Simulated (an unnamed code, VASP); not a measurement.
# ZrO2 (Cubic zirconia): VASP beside the unnamed code

Wanted: the spread between two codes on one cell, functional and k mesh. The cell is taken from a series of runs on this material, whose earlier steps may have relaxed, scaled, displaced or heated it; both programs get it as it stands.

Calculated with the unnamed code; plane waves, with VASP 6.6.1 beside it; PBE.

## (1) Starting point

The structure is cubic, space group Fm-3m (No. 225). Conventional cell: a = 5.070 Å, b = 5.070 Å, c = 5.070 Å, α = 90.00°, β = 90.00°, γ = 90.00°. Nearest to Zr lie 8 O at 2.20 Å. Nearest to O lie 4 Zr at 2.20 Å. Farther neighbours and most contacts between anions are not listed.

Structure file:

```xyz
3
Lattice="0.0000 2.5350 2.5350 2.5350 0.0000 2.5350 2.5350 2.5350 0.0000" Properties=species:S:1:pos:R:3 pbc="T T T"
Zr    0.0000    0.0000    0.0000
O     3.8025    3.8025    3.8025
O     1.2675    1.2675    1.2675
```

## (2) VASP: dielectric response, PBE

The response to a field tests empty states and converges slowly with the mesh.

Lines of VASP's logs that name or quote its potential files are left out.

Input file INCAR:

```
SYSTEM = ZrO2
PREC = Accurate
ENCUT = 520
EDIFF = 1E-08
NELM = 120
ISMEAR = 0
SIGMA = 0.01
LREAL = .FALSE.
ALGO = Normal
GGA = PE
NBANDS = 18
LASPH = .TRUE.
LORBIT = 11
LWAVE = .FALSE.
LCHARG = .FALSE.
ISIF = 2
LEPSILON = .TRUE.
GGA_COMPAT = .FALSE.
EFERMI = MIDGAP
```

Input file POSCAR:

```
ZrO2
1.0
    0.0000000000      2.5350000000      2.5350000000
    2.5350000000      0.0000000000      2.5350000000
    2.5350000000      2.5350000000      0.0000000000
Zr O
1 2
Direct
    0.0000000000      0.0000000000      0.0000000000
    0.7500000000      0.7500000000      0.7500000000
    0.2500000000      0.2500000000      0.2500000000
```

Input file KPOINTS:

```
Automatic mesh
0
Gamma
6 6 6
0 0 0
```

Potentials, in the order of the species: Zr_sv and O (PBE family, release 64).

Run with:

```bash
mpirun -np 1 vasp_std
```

Numbers of over 12 decimals in the logs are rounded to 6 here.

What it wrote:

```text
[banner, memory and clock lines left out]
running    1 mpi-ranks, on    1 nodes
 distrk:  each k-point on    1 cores,    1 groups
 distr:  one band on    1 cores,    1 groups

 POSCAR found type information on POSCAR ZrO
 POSCAR found :  2 types and       3 ions
 LDA part: xc-table for (Slater+PW92), standard interpolation
 POSCAR, INCAR and KPOINTS ok, starting setup
 FFT: planning ... GRIDC
 FFT: planning ... GRID_SOFT
 FFT: planning ... GRID
 WAVECAR not read
 entering main loop
       N       E                     dE             d eps       ncg     rms          rms(c)
DAV:   1     0.181313589924E+03    0.18131E+03   -0.14774E+04   576   0.137E+03
DAV:   2    -0.261395393979E+02   -0.20745E+03   -0.20261E+03   724   0.353E+02
DAV:   3    -0.345922282132E+02   -0.84527E+01   -0.84242E+01   774   0.694E+01
DAV:   4    -0.348572372582E+02   -0.26501E+00   -0.26488E+00   794   0.951E+00
DAV:   5    -0.348604080454E+02   -0.31708E-02   -0.31706E-02   722   0.111E+00    0.248E+01
DAV:   6    -0.285955851580E+02    0.62648E+01   -0.25496E+01   590   0.418E+01    0.877E+00
DAV:   7    -0.285730850058E+02    0.22500E-01   -0.13443E+00   816   0.818E+00    0.680E+00
DAV:   8    -0.285475077667E+02    0.25577E-01   -0.19378E-01   602   0.433E+00    0.598E-01
DAV:   9    -0.285451060083E+02    0.24018E-02   -0.22492E-02   700   0.104E+00    0.389E-01
DAV:  10    -0.285464188096E+02   -0.13128E-02   -0.50324E-03   600   0.720E-01    0.211E-01
DAV:  11    -0.285464277168E+02   -0.89071E-05   -0.16334E-03   584   0.375E-01    0.179E-01
DAV:  12    -0.285463438708E+02    0.83846E-04   -0.25791E-04   614   0.147E-01    0.178E-02
DAV:  13    -0.285463444922E+02   -0.62140E-06   -0.21107E-05   716   0.382E-02    0.150E-02
DAV:  14    -0.285463441321E+02    0.36017E-06   -0.37511E-06   606   0.164E-02    0.308E-03
DAV:  15    -0.285463441634E+02   -0.31328E-07   -0.13398E-07   772   0.323E-03    0.623E-04
DAV:  16    -0.285463441621E+02    0.12496E-08   -0.71399E-09   482   0.649E-04
   1 F= -.28546344E+02 E0= -.28546344E+02  d E =0.000000E+00
 Linear response reoptimize wavefunctions to high precision
DAV:   1    -0.285463441684E+02   -0.62983E-08   -0.13833E-09   422   0.343E-04
DAV:   2    -0.285463441684E+02    0.35470E-10   -0.17496E-10   294   0.967E-05
 Linear response G [H, r] |phi>, progress :
  Direction:   1
       N       E                     dE             d eps       ncg     rms
RMM:   1    -0.901434105258E+02   -0.90143E+02    0.71333E+02  1252   0.160E+02
RMM:   2    -0.915155879335E+02   -0.13722E+01   -0.18898E+01  1010   0.289E+01
RMM:   3    -0.931569847279E+02   -0.16414E+01   -0.10618E+01  1269   0.983E+00
RMM:   4    -0.933651048546E+02   -0.20812E+00   -0.15113E+00  1326   0.394E+00
RMM:   5    -0.934144342608E+02   -0.49329E-01   -0.30994E-01  1326   0.154E+00
RMM:   6    -0.934232691234E+02   -0.88349E-02   -0.63056E-02  1323   0.654E-01
RMM:   7    -0.934250491692E+02   -0.17800E-02    0.81982E-02  1277   0.273E-01
RMM:   8    -0.934253722932E+02   -0.32312E-03    0.58659E-02  1280   0.133E-01
RMM:   9    -0.934254294098E+02   -0.57117E-04    0.32159E-02  1311   0.678E-02
RMM:  10    -0.934254217717E+02    0.76381E-05    0.54992E-03  1298   0.364E-02
RMM:  11    -0.934254281803E+02   -0.64085E-05    0.10584E-02  1280   0.196E-02
RMM:  12    -0.934254270639E+02    0.11163E-05    0.66945E-03  1241   0.110E-02
RMM:  13    -0.934254313839E+02   -0.43200E-05    0.52608E-03  1196   0.615E-03
RMM:  14    -0.934254309005E+02    0.48340E-06    0.35876E-03  1111   0.351E-03
[...]
RMM:  22    -0.934254324689E+02   -0.15280E-07    0.12369E-04   666   0.942E-05
RMM:  23    -0.934254324999E+02   -0.31005E-07    0.89970E-05   629   0.758E-05
RMM:  24    -0.934254325172E+02   -0.17327E-07    0.53497E-05   608   0.649E-05
RMM:  25    -0.934254325177E+02   -0.52242E-09    0.37077E-05   585   0.584E-05
RMM:  26    -0.934254325170E+02    0.75720E-09    0.21408E-05   566   0.554E-05
RMM:  27    -0.934254325248E+02   -0.78592E-08    0.14470E-05   564   0.538E-05
RMM:  28    -0.934254325171E+02    0.77395E-08    0.71543E-06   550   0.520E-05
RMM:  29    -0.934254325203E+02   -0.32163E-08    0.47188E-06   539   0.512E-05
 Linear response G [H, r] |phi>, progress :
  Direction:   2
       N       E                     dE             d eps       ncg     rms
RMM:   1    -0.888172596715E+02   -0.88817E+02    0.71142E+02  1244   0.159E+02
[...]
RMM:   2    -0.402682651432E+00   -0.19105E-01   -0.32694E-02  1086   0.844E-01
RMM:   3    -0.405498251357E+00   -0.28156E-02   -0.16070E-02  1254   0.336E-01
RMM:   4    -0.405989197598E+00   -0.49095E-03   -0.31529E-03  1296   0.138E-01
RMM:   5    -0.406081088061E+00   -0.91890E-04   -0.69772E-04  1259   0.596E-02
RMM:   6    -0.406108711070E+00   -0.27623E-04   -0.20255E-04  1192   0.273E-02
RMM:   7    -0.406112972521E+00   -0.42615E-05   -0.10155E-04  1158   0.131E-02
RMM:   8    -0.406114656255E+00   -0.16837E-05   -0.47331E-05  1149   0.670E-03
RMM:   9    -0.406115047879E+00   -0.39162E-06   -0.22882E-05  1161   0.348E-03
RMM:  10    -0.406115182152E+00   -0.13427E-06   -0.57730E-05  1124   0.189E-03
RMM:  11    -0.406115230554E+00   -0.48402E-07   -0.33916E-05  1101   0.105E-03
RMM:  12    -0.406115249425E+00   -0.18871E-07   -0.21715E-05   983   0.609E-04
[...]
RMM:  17    -0.479078497547E+00   -0.56470E-11   -0.71415E-07   524   0.659E-05
RMM:  18    -0.479078497492E+00    0.54345E-10   -0.50551E-07   489   0.579E-05
RMM:  19    -0.479078497445E+00    0.47403E-10   -0.29057E-07   453   0.518E-05
RMM:  20    -0.479078497404E+00    0.40803E-10   -0.20742E-07   434   0.484E-05
RMM:  21    -0.479078497377E+00    0.26828E-10   -0.11860E-07   422   0.458E-05
RMM:  22    -0.479078497351E+00    0.26314E-10   -0.84743E-08   408   0.447E-05
 change of polarisation eV/A/(eV/A) component  3 :    -0.028     0.033     0.958
 dielectric tensor                  component  3 :    -0.155     0.183     6.322
 Linear response to external field, progress :
  Direction:   1
       N       E                     dE             d eps       ncg     rms          rms(c)
RMM:   1    -0.421498149276E+00   -0.42150E+00   -0.17610E+00  2335   0.392E+00
RMM:   2    -0.437972971937E+00   -0.16475E-01   -0.34457E-02  1988   0.842E-01    0.962E-01
RMM:   3    -0.435806036376E+00    0.21669E-02   -0.16305E-02  1985   0.782E-01    0.549E-01
RMM:   4    -0.451583481513E+00   -0.15777E-01   -0.85601E-03  2008   0.770E-01    0.127E-01
RMM:   5    -0.457611448815E+00   -0.60280E-02   -0.35119E-03  2192   0.275E-01    0.317E-02
RMM:   6    -0.458438593400E+00   -0.82714E-03   -0.85546E-04  2293   0.115E-01    0.217E-02
RMM:   7    -0.458952777599E+00   -0.51418E-03   -0.23557E-04  2277   0.554E-02    0.549E-03
RMM:   8    -0.459025942299E+00   -0.73165E-04   -0.66259E-05  2394   0.249E-02    0.211E-03
RMM:   9    -0.459060279151E+00   -0.34337E-04   -0.55473E-05  2382   0.118E-02    0.108E-03
RMM:  10    -0.459068715841E+00   -0.84367E-05   -0.34449E-05  2430   0.594E-03    0.858E-04
RMM:  11    -0.459077318833E+00   -0.86030E-05   -0.21365E-05  2366   0.338E-03    0.125E-04
RMM:  12    -0.459080593988E+00   -0.32752E-05   -0.11589E-05  2373   0.171E-03    0.961E-05
RMM:  13    -0.459079219743E+00    0.13742E-05   -0.80467E-06  2168   0.880E-04    0.102E-04
RMM:  14    -0.459079611114E+00   -0.39137E-06   -0.41262E-06  1915   0.478E-04    0.661E-05
RMM:  15    -0.459080027635E+00   -0.41652E-06   -0.30264E-06  1894   0.288E-04    0.284E-05
RMM:  16    -0.459080298423E+00   -0.27079E-06   -0.15587E-06  1433   0.167E-04    0.233E-05
RMM:  17    -0.459080501792E+00   -0.20337E-06   -0.12070E-06  1505   0.120E-04    0.265E-06
 change of polarisation eV/A/(eV/A) component  1 :     0.861    -0.000    -0.011
 dielectric tensor                  component  1 :     5.782    -0.002    -0.059
 Linear response to external field, progress :
  Direction:   2
       N       E                     dE             d eps       ncg     rms          rms(c)
RMM:   1    -0.420932151187E+00   -0.42093E+00   -0.17553E+00  2340   0.393E+00
RMM:   2    -0.437958190061E+00   -0.17026E-01   -0.34175E-02  1996   0.850E-01    0.962E-01
RMM:   3    -0.435793799099E+00    0.21644E-02   -0.16442E-02  1990   0.785E-01    0.549E-01
RMM:   4    -0.451566595470E+00   -0.15773E-01   -0.87340E-03  2015   0.772E-01    0.128E-01
RMM:   5    -0.457626179052E+00   -0.60596E-02   -0.35678E-03  2204   0.279E-01    0.313E-02
RMM:   6    -0.458437999520E+00   -0.81182E-03   -0.88992E-04  2305   0.117E-01    0.216E-02
RMM:   7    -0.458968603527E+00   -0.53060E-03   -0.39434E-04  2281   0.562E-02    0.531E-03
RMM:   8    -0.459024075061E+00   -0.55472E-04   -0.19029E-04  2400   0.252E-02    0.214E-03
RMM:   9    -0.459057814456E+00   -0.33739E-04   -0.13971E-04  2381   0.120E-02    0.121E-03
RMM:  10    -0.459067353266E+00   -0.95388E-05   -0.95562E-05  2448   0.612E-03    0.944E-04
RMM:  11    -0.459078395390E+00   -0.11042E-04   -0.64387E-05  2365   0.353E-03    0.200E-04
RMM:  12    -0.459081177055E+00   -0.27817E-05   -0.41842E-05  2374   0.176E-03    0.116E-04
RMM:  13    -0.459079160683E+00    0.20164E-05   -0.28334E-05  2230   0.918E-04    0.103E-04
RMM:  14    -0.459079440713E+00   -0.28003E-06   -0.18906E-05  1845   0.486E-04    0.101E-04
RMM:  15    -0.459079949933E+00   -0.50922E-06   -0.12845E-05  2005   0.305E-04    0.231E-05
RMM:  16    -0.459080200265E+00   -0.25033E-06   -0.86831E-06  1478   0.168E-04    0.305E-05
RMM:  17    -0.459080420686E+00   -0.22042E-06   -0.58499E-06  1371   0.114E-04    0.129E-05
RMM:  18    -0.459080481775E+00   -0.61089E-07   -0.39687E-06  1252   0.833E-05    0.626E-06
 change of polarisation eV/A/(eV/A) component  2 :     0.005     0.861    -0.001
 dielectric tensor                  component  2 :     0.027     5.782    -0.007
 Linear response to external field, progress :
  Direction:   3
       N       E                     dE             d eps       ncg     rms          rms(c)
RMM:   1    -0.420981926223E+00   -0.42098E+00   -0.17558E+00  2331   0.392E+00
RMM:   2    -0.437955904860E+00   -0.16974E-01   -0.34146E-02  1981   0.848E-01    0.962E-01
RMM:   3    -0.435777366526E+00    0.21785E-02   -0.16718E-02  1989   0.786E-01    0.549E-01
RMM:   4    -0.451555055007E+00   -0.15778E-01   -0.86368E-03  2007   0.771E-01    0.127E-01
RMM:   5    -0.457616906753E+00   -0.60619E-02   -0.36033E-03  2193   0.278E-01    0.317E-02
RMM:   6    -0.458433682217E+00   -0.81678E-03   -0.87446E-04  2295   0.117E-01    0.218E-02
RMM:   7    -0.458958343312E+00   -0.52466E-03   -0.19874E-04  2281   0.561E-02    0.565E-03
RMM:   8    -0.459024674575E+00   -0.66331E-04   -0.10005E-04  2397   0.253E-02    0.208E-03
RMM:   9    -0.459058766099E+00   -0.34092E-04   -0.81013E-05  2392   0.120E-02    0.116E-03
RMM:  10    -0.459067797543E+00   -0.90314E-05   -0.46326E-05  2448   0.608E-03    0.921E-04
RMM:  11    -0.459076006086E+00   -0.82085E-05   -0.28025E-05  2382   0.343E-03    0.141E-04
RMM:  12    -0.459081717848E+00   -0.57118E-05   -0.18348E-05  2369   0.185E-03    0.218E-04
RMM:  13    -0.459079114322E+00    0.26035E-05   -0.11936E-05  2249   0.979E-04    0.116E-04
RMM:  14    -0.459079470556E+00   -0.35623E-06   -0.74861E-06  1974   0.514E-04    0.823E-05
RMM:  15    -0.459079974467E+00   -0.50391E-06   -0.49527E-06  1969   0.307E-04    0.253E-05
RMM:  16    -0.459080155181E+00   -0.18071E-06   -0.30666E-06  1438   0.172E-04    0.342E-05
RMM:  17    -0.459080303299E+00   -0.14812E-06   -0.20156E-06  1358   0.118E-04    0.188E-05
RMM:  18    -0.459080442373E+00   -0.13907E-06   -0.12819E-06  1298   0.874E-05    0.654E-06
 change of polarisation eV/A/(eV/A) component  3 :     0.010     0.009     0.861
 dielectric tensor                  component  3 :     0.053     0.051     5.782
 Born effective charges drift removed
```

Hardware: 1 MPI rank of Intel Xeon Platinum 8375C at 2.90GHz (Ice Lake), shared host.

Parts of OUTCAR (step 2):

```text
ion  position               nearest neighbor table
   1  0.000  0.000  0.000-   2 2.20   2 2.20   2 2.20   2 2.20   3 2.20   3 2.20   3 2.20   3 2.20

  LATTYP: Found a face centered cubic cell.
 ALAT       =     5.0700000000

 Subroutine GETGRP returns: Found 48 space group operations
 (whereof 48 operations were pure point group operations)

The static configuration has the point symmetry O_h .

 Found     16 irreducible k-points:

   k-points           NKPTS =     16   k-points in BZ     NKDIM =     16   number of bands    NBANDS=     18

   dimension x,y,z NGX =    28 NGY =   28 NGZ =   28
   dimension x,y,z NGXF=    56 NGYF=   56 NGZF=   56

   ENCUT  =  520.0 eV  38.22 Ry    6.18 a.u.   6.67  6.67  6.67*2*pi/ulx,y,z

   NELECT =      24.0000    total number of electrons

 k-points in reciprocal lattice and weights: Automatic mesh
   0.00000000  0.00000000  0.00000000       0.005
   0.16666667  0.00000000  0.00000000       0.037
   0.33333333  0.00000000  0.00000000       0.037
   0.50000000  0.00000000  0.00000000       0.019
   0.16666667  0.16666667  0.00000000       0.028
   0.33333333  0.16666667  0.00000000       0.111
   0.50000000  0.16666667  0.00000000       0.111
  -0.33333333  0.16666667  0.00000000       0.111
  -0.16666667  0.16666667  0.00000000       0.056
[...]
-0.33333333  0.33333333  0.16666667       0.111
  -0.33333333  0.50000000  0.16666667       0.056

 average (electrostatic) potential at core
       1 -75.6433       2 -66.3962       3 -66.3962

  Total        1.4451983      1.4451983      1.4451983     -0.0000000      0.0000000     -0.0000000
  in kB       71.0680090     71.0680090     71.0680090     -0.0000000      0.0000000     -0.0000000
  external PRESSURE =      71.0680090 kB  Pullay stress =       0.0000000 kB

  energy-cutoff  :      520.00
  volume of cell :       32.58
      direct lattice vectors                 reciprocal lattice vectors
     0.000000000  2.535000000  2.535000000    -0.197238659  0.197238659  0.197238659
     2.535000000  0.000000000  2.535000000     0.197238659 -0.197238659  0.197238659
     2.535000000  2.535000000  0.000000000     0.197238659  0.197238659 -0.197238659

 POSITION                                       TOTAL-FORCE (eV/Angst)
 -----------------------------------------------------------------------------------
      0.00000      0.00000      0.00000         0.000000     -0.000000     -0.000000
      3.80250      3.80250      3.80250        -0.000000     -0.000000     -0.000000
      1.26750      1.26750      1.26750         0.000000      0.000000      0.000000
 -----------------------------------------------------------------------------------
    total drift:                                0.000000      0.000000      0.000000

 MACROSCOPIC STATIC DIELECTRIC TENSOR (including local field effects in DFT)
 ------------------------------------------------------
           5.782071    -0.000000     0.000000
           0.000000     5.782071     0.000000
          -0.000000    -0.000000     5.782071
 ------------------------------------------------------

 PIEZOELECTRIC TENSOR (including local field effects)  for field in x, y, z        (C/m^2)
          XX          YY          ZZ          XY          YZ          ZX
  --------------------------------------------------------------------------------
  x     0.00000     0.00000     0.00000     0.00000     0.00000     0.00000
  y     0.00000     0.00000     0.00000     0.00000     0.00000     0.00000
  z     0.00000     0.00000     0.00000     0.00000     0.00000     0.00000

 BORN EFFECTIVE CHARGES (including local field effects) (in |e|, cummulative output)
 ---------------------------------------------------------------------------------
 ion    1
    1     5.75539     0.00000     0.00000
    2     0.00000     5.75539     0.00000
    3     0.00000     0.00000     5.75539
 ion    2
    1    -2.87769     0.00000     0.00000
    2     0.00000    -2.87769     0.00000
    3     0.00000     0.00000    -2.87769
 ion    3
    1    -2.87769     0.00000     0.00000
    2     0.00000    -2.87769     0.00000
    3     0.00000     0.00000    -2.87769
```

(Continued in part 2 of 2.)

[Lines on the potential files, build, host, timing and source positions are cut from VASP's logs without a mark.]

[Logs are printed without paths, hosts, clocks, repeated set-up lines and the standing remarks that a program may print on its own settings, such as how far it seeks lower states.]

[Hosts, paths, dates, database ids (printed as entryN), source tags and the programs' standing remarks are cut or masked in the printed files.]

[VASP runs that did not converge can be left out without a line of their own.]
